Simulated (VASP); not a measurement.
# Mg24AsH47 (a cell with a defect) in VASP: a series of runs

Mg24AsH47 (a cell with a defect) is run at these levels: HSE06; tasks: single point.

All numbers are computed with VASP 6.6.1; they aren't measurements. Logs are shortened: lines on timing, memory, paths and dates and some standing lists are left out, and cuts for length are marked.

## (1) The cell of the first run

The cell holds a defect, 72 atoms: a = 8.954 Å, b = 8.954 Å, c = 9.023 Å, α = 90.00°, β = 90.00°, γ = 90.00°.

## (2) Single point, HSE06, collinear spin, zero start

POSCAR reads:

```
Mg24AsH47
1.0
    8.9543703100      0.0000000000      0.0000000000
    0.0000000000      8.9543703100      0.0000000000
    0.0000000000      0.0000000000      9.0232221000
Mg H As
24 47 1
Direct
    0.2579180880      0.2425541893      0.1648866227
   -0.0012041545      0.0084127841     -0.0005198658
    0.2554069666      0.2441569514      0.4997451398
   -0.0021231283     -0.0012101293      0.3277077215
    0.2579811619      0.2423915052      0.8345272870
   -0.0028337055     -0.0001647543      0.6712130955
    0.2495347970      0.7533277170      0.1693467906
    0.0044791752      0.4994966862     -0.0006262611
    0.2355465302      0.7882575130      0.4999481464
    0.0229161261      0.5087210162      0.3383065951
    0.2492736392      0.7537028764      0.8304769549
    0.0234518363      0.5083942569      0.6602834142
    0.7505972961      0.2524183332      0.1655956495
    0.5072132212     -0.0148344527     -0.0005099263
    0.7966658687      0.2774204661      0.4993704596
    0.5011331762      0.0165748157      0.3301410825
    0.7502224174      0.2527097709      0.8332107558
    0.5017415972      0.0155746524      0.6688418776
    0.7522992732      0.7437120041      0.1676167030
    0.4943501157      0.5069223489     -0.0007607332
    0.7414251605      0.7464391016      0.4993839561
    0.5052921548      0.4741045054      0.3287235852
    0.7525632263      0.7435408324      0.8311976424
    0.5042976675      0.4746705381      0.6696763710
    0.3553345786      0.3417186555     -0.0003298686
    0.3945836296      0.0744751897      0.1523315491
    0.1453346132      0.1666493634     -0.0004375290
    0.1135455931      0.4097492716      0.1663419852
    0.4028311008      0.2782472696      0.3103357301
    0.3926413979      0.0829206364      0.4999598595
    0.1498136277      0.1581928213      0.3322672760
    0.0185386418      0.3534905383      0.4993105834
    0.4019584329      0.2794117528      0.6888563723
    0.3950489139      0.0746174848      0.8462475682
    0.1494601094      0.1585464883      0.6670448421
    0.1139924004      0.4099382389      0.8324661107
    0.3556929168      0.8342204971     -0.0003454843
    0.3982383919      0.5931623258      0.1649406040
    0.1515125926      0.6573870320     -0.0001932872
    0.1091439810      0.9264962560      0.1571794580
    0.3461174049      0.8593619400      0.3307631512
    0.0993899919      0.7165966629      0.3111410340
    0.0965101204      0.9325837123      0.4999128417
    0.3466468197      0.8587182586      0.6687083886
    0.3975513357      0.5929660502      0.8335756296
    0.1004351702      0.7154350220      0.6880856628
    0.1086067910      0.9264187583      0.8413208062
    0.8574823773      0.3411696575     -0.0006151546
    0.9014066711      0.1013895478      0.1659569594
    0.6533462855      0.1494646819     -0.0005669114
    0.6065838188      0.4085351436      0.1545532156
    0.8449580759      0.3669352723      0.3139047260
    0.8978350375      0.0917201498      0.4992672722
    0.6630700014      0.1551915820      0.3344757150
    0.6208020536      0.4007978824      0.4995646442
    0.8452832696      0.3666154705      0.6848879327
    0.9010390758      0.1015716825      0.8332850988
    0.6627955567      0.1551721442      0.6644891488
    0.6063421498      0.4088947648      0.8437645115
    0.8494203124      0.8481357275     -0.0005576524
    0.9007453166      0.5914557822      0.1628162304
    0.6484278341      0.6583453984     -0.0006714114
    0.6026300435      0.8993236129      0.1706095816
    0.8431860373      0.8496037433      0.3327304555
    0.9034293351      0.6010067390      0.4995163694
    0.6466059980      0.6474188458      0.3319728143
    0.5934685780      0.9041734534      0.4992924687
    0.8434567014      0.8495310813      0.6661422328
    0.9008945687      0.5912895200      0.8358763790
    0.6463700358      0.6476191664      0.6667856620
    0.6029098867      0.8991585140      0.8285404389
    0.2855367334      0.5215832208      0.4982063527
```

INCAR.step1 reads:

```
SYSTEM = Mg24AsH47
PREC     = Accurate       ! precision mode
ENCUT    = 520            ! plane-wave cutoff, eV
EDIFF    = 1E-5           ! SCF threshold, eV
ISMEAR   = -1             ! smearing method
SIGMA    = 0.01           ! smearing width, eV
LREAL    = Auto         
LASPH    = .True.         ! aspherical terms in the spheres
NELM     = 150            ! most SCF steps
ALGO     = Normal         ! electronic algorithm
ISIF     = 2              ! what is computed and relaxed
LWAVE    = .True.         ! write WAVECAR
ISPIN    = 2              ! spin polarisation
MAGMOM   = 0 0 0 0 0 0 0 0 0 0 0 0 0 0 0 0 0 0 0 0 0 0 0 0 0 0 0 0 0 0 0 0 0 0 0 0 0 0 0 0 0 0 0 0 0 0 0 0 0 0 0 0 0 0 0 0 0 0 0 0 0 0 0 0 0 0 0 0 0 0 0 0 ! initial moments
LORBIT   = 11             ! projections on sites
NUPDOWN  = 0.0            ! fixed moment
NBANDS   = 96             ! bands
GGA      = PE             ! functional
NELECT   = 102.0        
LUSENCCL = .False.
```

INCAR.step2 reads:

```
SYSTEM = Mg24AsH47
PREC     = Accurate       ! precision mode
ENCUT    = 520            ! plane-wave cutoff, eV
EDIFF    = 1E-6           ! SCF threshold, eV
ISMEAR   = -1             ! smearing method
SIGMA    = 0.01           ! smearing width, eV
LREAL    = Auto         
LASPH    = .True.         ! aspherical terms in the spheres
NELM     = 150            ! most SCF steps
ALGO     = Normal         ! electronic algorithm
ISIF     = 2              ! what is computed and relaxed
LWAVE    = .False.        ! write WAVECAR
LCHARG   = .True.         ! write CHGCAR
ISPIN    = 2              ! spin polarisation
MAGMOM   = 0 0 0 0 0 0 0 0 0 0 0 0 0 0 0 0 0 0 0 0 0 0 0 0 0 0 0 0 0 0 0 0 0 0 0 0 0 0 0 0 0 0 0 0 0 0 0 0 0 0 0 0 0 0 0 0 0 0 0 0 0 0 0 0 0 0 0 0 0 0 0 0 ! initial moments
LORBIT   = 11             ! projections on sites
NUPDOWN  = 0.0            ! fixed moment
GGA      = PE             ! functional
LHFCALC  = .True.         ! exact exchange
HFSCREEN = 0.2079         ! screening, 1/A
PRECFOCK = Fast         
LELF     = .True.         ! ELF
LVHAR    = .True.       
NBANDS   = 96             ! bands
ISTART   = 1            
NELECT   = 102.0        
LUSENCCL = .False.
```

KPOINTS reads:

```
Automatic mesh
0
Gamma
  1 1 1
  0 0 0
```

Potentials or basis: VASP PAW PBE potentials, release 64 (Mg, H, As).

Command:

```
$ cat potpaw_PBE.64/Mg/POTCAR potpaw_PBE.64/H/POTCAR potpaw_PBE.64/As/POTCAR > POTCAR
$ cp INCAR.step1 INCAR
$ mpirun -np 1 vasp_gam > vasp.out
$ cp INCAR.step2 INCAR
$ mpirun -np 1 vasp_gam > vasp.out
```

OUTCAR:

```text
SYSTEM = Mg24AsH47
   PREC = Accurate
   ENCUT = 520
   EDIFF = 1E-6
   ISMEAR = -1
   LREAL = Auto
   LASPH = .True.
   NELM = 150
   ISIF = 2
   ISPIN = 2
   LORBIT = 11
   NUPDOWN = 0.0
   GGA = PE
   LHFCALC = .True.
   HFSCREEN = 0.2079
   PRECFOCK = Fast
   ISTART = 1
   NELECT = 102.0

 ion  position               nearest neighbor table
   1  0.258  0.243  0.165-  29 1.87  27 1.92  25 1.94  26 1.94  31 1.95  28 1.98   5 2.98   3 3.02
                            16 3.33  22 3.38   2 3.47  20 3.51   4 3.51  14 3.54  10 3.54   8 3.56
   2  0.999  0.008  0.999-  40 1.88  47 1.88  49 1.93  57 1.93  27 1.93  60 1.96   4 2.96   6 2.96
                            13 3.46  17 3.46   5 3.46   1 3.47  11 3.54   7 3.55  19 3.58  23 3.58
   3  0.255  0.244  0.500-  30 1.90  35 1.94  31 1.94  33 2.18  29 2.18  72 2.50   5 3.02   1 3.02
                            16 3.37  18 3.37  24 3.40  22 3.41  12 3.47  10 3.47   6 3.54   4 3.54
   4  0.998  0.999  0.328-  43 1.88  64 1.92  49 1.93  40 1.94  31 1.97  53 1.97   2 2.96   6 3.10
                             9 3.24  15 3.45   7 3.46  19 3.48  13 3.49   1 3.51   3 3.54  21 3.57
   5  0.258  0.242  0.835-  33 1.87  27 1.92  25 1.94  34 1.94  35 1.95  36 1.98   1 2.98   3 3.02
                            18 3.34  24 3.38   2 3.46  20 3.51   6 3.51  14 3.54  12 3.54   8 3.56
   6  0.997  1.000  0.671-  43 1.88  68 1.93  57 1.93  47 1.95  53 1.97  35 1.97   2 2.96   4 3.10
                             9 3.25  15 3.44  11 3.47  23 3.49  17 3.49   5 3.51   3 3.54  21 3.58
   7  0.250  0.753  0.169-  42 1.88  41 1.94  37 1.94  38 1.96  39 1.96  40 2.00   9 3.00  11 3.06
                            10 3.35   4 3.46  14 3.46  20 3.47   8 3.51   2 3.55  16 3.57
   8  0.004  0.499  0.999-  69 1.93  61 1.93  39 1.93  48 1.93  28 1.97  36 1.97  10 3.06  12 3.07
                            23 3.49  19 3.49  11 3.51  13 3.51  17 3.51   7 3.51   5 3.56   1 3.56
   9  0.236  0.788  0.500-  43 1.79  44 1.93  41 1.93  46 2.18  42 2.19  72 2.43  11 3.00   7 3.00
[... 76 lines left out ...]
  70  0.646  0.648  0.667-  21 1.95  23 1.96  24 2.00
  71  0.603  0.899  0.829-  14 1.93  23 1.93  18 2.00
  72  0.286  0.522  0.498-   9 2.43   3 2.50  22 2.53  24 2.53  10 2.76  12 2.77

  LATTYP: Found a simple tetragonal cell.
 ALAT       =     8.9543703100
 C/A-ratio  =     1.0076891828

  Lattice vectors:

 A1 = (   8.9543703100,   0.0000000000,   0.0000000000)
 A2 = (   0.0000000000,   8.9543703100,   0.0000000000)
 A3 = (   0.0000000000,   0.0000000000,   9.0232221000)

Analysis of symmetry for initial positions (statically):
=====================================================================
 Subroutine PRICEL returns:
 Original cell was already a primitive cell.

 Routine SETGRP: Setting up the symmetry group for a
 simple tetragonal supercell.

 Subroutine GETGRP returns: Found  1 space group operations
 (whereof  1 operations were pure point group operations)
 out of a pool of 16 trial point group operations.

The static configuration has the point symmetry C_1 .

Analysis of symmetry for dynamics (positions and initial velocities):
=====================================================================
 Subroutine PRICEL returns:
 Original cell was already a primitive cell.

 Routine SETGRP: Setting up the symmetry group for a
 simple tetragonal supercell.

 Subroutine GETGRP returns: Found  1 space group operations
 (whereof  1 operations were pure point group operations)
 out of a pool of 16 trial point group operations.

[... 268 lines left out ...]
   LRPA    =     F    only Hartree local field effects (RPA)
 spin polarized calculation
  energy-cutoff  :      520.00
  volume of cell :      723.49
 maximum number of plane-waves:      9751
 NGX is ok and might be reduce to    70
  NGX = 36; NGY = 36; NGZ = 36

 number of electron     102.0000005 magnetization       0.0000000

 number of electron     102.0000005 magnetization      -0.0000000

 Free energy of the ion-electron system (eV)
  ---------------------------------------------------
  ext. energy  EPLUGINS =         0.00000000
  ---------------------------------------------------
  free energy    TOTEN  =      -234.30034406 eV

  energy without entropy =     -234.30034406  energy(sigma->0) =     -234.30034406

 E-fermi :   1.1297     XC(G=0):  -7.2455

 val. band max:        0.8477430804   @ k =   0.0000   0.0000   0.0000
 cond. band min:       4.6067247447   @ k =   0.0000   0.0000   0.0000
 fundamental gap:      3.7589816642
 Fermi energy:         1.1297400096

 spin component 1

 k-point     1 :       0.0000    0.0000    0.0000
  band No.  band energies     occupation
      1      -9.7183      1.00000
      2      -8.1184      1.00000
      3      -6.7526      1.00000
      4      -6.6502      1.00000
      5      -6.5742      1.00000
      6      -6.5423      1.00000
[... 55 lines left out ...]
     62       5.3150      0.00000
     63       5.3587      0.00000
 Fermi energy:         1.1297400096

 spin component 2

 k-point     1 :       0.0000    0.0000    0.0000
  band No.  band energies     occupation
      1      -9.7183      1.00000
      2      -8.1184      1.00000
      3      -6.7526      1.00000
      4      -6.6502      1.00000
      5      -6.5742      1.00000
      6      -6.5423      1.00000
[... 55 lines left out ...]
     62       5.3150      0.00000
     63       5.3587      0.00000
 [bands above 63 left out]

------------------------ aborting loop because EDIFF is reached ----------------------------------------

  FORCE on cell =-STRESS in cart. coord.  units (eV):
  Direction    XX          YY          ZZ          XY          YZ          ZX
  --------------------------------------------------------------------------------------
  -------------------------------------------------------------------------------------
  Total       11.9751463     16.8345314     14.8998267     -4.1248254      0.0047817     -0.0331186
  in kB       26.5191537     37.2803400     32.9959056     -9.1344921      0.0105892     -0.0733417
  external PRESSURE =      32.2651331 kB  Pullay stress =       0.0000000 kB

 VOLUME and BASIS-vectors are now :
 -----------------------------------------------------------------------------
  energy-cutoff  :      520.00
  volume of cell :      723.49
      direct lattice vectors                 reciprocal lattice vectors
     8.954370310  0.000000000  0.000000000     0.111677311  0.000000000  0.000000000
     0.000000000  8.954370310  0.000000000     0.000000000  0.111677311  0.000000000
     0.000000000  0.000000000  9.023222100     0.000000000  0.000000000  0.110825156

 POSITION                                       TOTAL-FORCE (eV/Angst)
 -----------------------------------------------------------------------------------
      2.30949      2.17192      1.48781         0.017968     -0.008384      0.000663
      8.94359      0.07533      9.01853         0.033778     -0.002055      0.000627
      2.28701      2.18627      4.50931         0.007504     -0.011759     -0.000286
      8.93536      8.94353      2.95698         0.003325      0.009571      0.006097
      2.31006      2.17046      7.53013         0.018365     -0.007242     -0.002264
      8.92900      8.95290      6.05650         0.004418      0.007742     -0.007755
[... 64 lines left out ...]
      5.39868      8.05140      7.47610         0.001236      0.008977      0.024919
      2.55680      4.67045      4.49543         0.072809      0.018023      0.001885
 -----------------------------------------------------------------------------------
    total drift:                               -0.030761      0.011753      0.011859

  FREE ENERGIE OF THE ION-ELECTRON SYSTEM (eV)
  ---------------------------------------------------
  free  energy   TOTEN  =      -234.3003440617 eV

  energy  without entropy=     -234.3003440617  energy(sigma->0) =     -234.30034406

 total charge

# of ion       s       p       d       tot
------------------------------------------
    1        0.152   0.162   0.044   0.358
    2        0.154   0.168   0.046   0.368
    3        0.152   0.154   0.046   0.352
    4        0.146   0.156   0.044   0.346
    5        0.152   0.162   0.044   0.359
    6        0.146   0.156   0.044   0.347
[... 64 lines left out ...]
   71        0.580   0.002   0.000   0.582
   72        1.221   1.842   0.010   3.074
--------------------------------------------------
tot         32.029   5.753   1.067  38.849

 magnetization (x)

# of ion       s       p       d       tot
------------------------------------------
    1       -0.000  -0.000   0.000  -0.000
    2        0.000  -0.000  -0.000  -0.000
    3        0.000   0.000   0.000   0.000
    4       -0.000  -0.000  -0.000  -0.000
    5       -0.000  -0.000  -0.000  -0.000
    6       -0.000   0.000  -0.000  -0.000
[... 64 lines left out ...]
   71       -0.000   0.000   0.000  -0.000
   72       -0.000  -0.000  -0.000  -0.000
--------------------------------------------------
tot          0.000  -0.000   0.000   0.000
```

Run time: 8.5 min. Hardware: 1 × NVIDIA H100 80GB with 1 thread of Intel Xeon Platinum 8481C at 2.70GHz (Sapphire Rapids), shared host; peak memory 1.6 GiB.

What came out:

```yaml
Free_energy: -234.3003 eV
Largest_force: 0.085 eV/Å
Net_moment: 0.00 μB per cell
Valence_electrons_inside_the_program's_atomic_spheres: Mg 0.36, 0.37, 0.35, 0.39, 0.33, 0.34 (each value once); H 0.58, 0.59, 0.57, 0.61 (each value once); As 3.07
```

Forces in eV/Å, atoms in the order of the input:
```
Mg   0.018 -0.008  0.001
Mg   0.034 -0.002  0.001
Mg   0.008 -0.012  0.000
Mg   0.003  0.010  0.006
Mg   0.018 -0.007 -0.002
Mg   0.004  0.008 -0.008
Mg  -0.018  0.004  0.004
Mg  -0.011  0.013  0.000
Mg  -0.013 -0.012  0.000
Mg  -0.014 -0.004  0.027
Mg  -0.018  0.002 -0.005
Mg  -0.014 -0.003 -0.027
Mg   0.022  0.025  0.013
Mg  -0.038  0.010  0.000
Mg   0.044  0.036  0.000
Mg  -0.002 -0.016  0.009
Mg   0.022  0.025 -0.013
Mg  -0.002 -0.015 -0.010
Mg  -0.002 -0.006  0.004
Mg   0.005 -0.006  0.001
Mg   0.006 -0.001  0.000
Mg  -0.013 -0.009 -0.005
Mg  -0.002 -0.006 -0.004
Mg  -0.013 -0.010  0.006
H    0.003 -0.016  0.000
H    0.033  0.004 -0.009
H    0.014  0.002 -0.001
H   -0.015  0.011  0.006
H   -0.043  0.036 -0.064
H    0.012  0.012 -0.001
H    0.019  0.013 -0.012
H   -0.059  0.035  0.001
H   -0.044  0.036  0.062
H    0.031  0.004  0.009
H    0.020  0.013  0.012
H   -0.016  0.011 -0.006
H   -0.001 -0.003 -0.001
H    0.013 -0.009 -0.035
H   -0.008  0.015 -0.001
H   -0.043  0.009 -0.014
H   -0.012 -0.021  0.003
H    0.060 -0.028 -0.053
H    0.010 -0.029 -0.001
H   -0.013 -0.019 -0.003
H    0.013 -0.009  0.035
H    0.059 -0.027  0.052
H   -0.040  0.009  0.014
H   -0.010 -0.005  0.000
H    0.001 -0.017 -0.001
H    0.008  0.006  0.001
H   -0.015  0.000  0.008
H   -0.032 -0.066 -0.028
H    0.004  0.028  0.002
H   -0.017 -0.015 -0.050
H   -0.003 -0.007 -0.001
H   -0.032 -0.066  0.028
H    0.002 -0.018  0.000
H   -0.017 -0.016  0.050
H   -0.014 -0.001 -0.008
H    0.003  0.000  0.001
H   -0.009  0.017 -0.028
H    0.009  0.009  0.000
H    0.003  0.008 -0.026
H   -0.006 -0.005 -0.009
H    0.002  0.017  0.000
H    0.017  0.014  0.008
H    0.014 -0.002  0.002
H   -0.007 -0.006  0.009
H   -0.010  0.018  0.029
H    0.017  0.015 -0.007
H    0.001  0.009  0.025
As   0.073  0.018  0.002
```

Caveat: the k points lie up to 0.70 Å⁻¹ apart; the cell carries a net charge on a neutralising background, which shifts energy and pressure; the cell is charged against a uniform background, so pressure and absolute levels hang on convention; the PAW data sets were made with another functional, which shifts forces and pressure a little; the total moment is fixed, so each spin has its own Fermi level.

(Continued in part 2 of 2.)
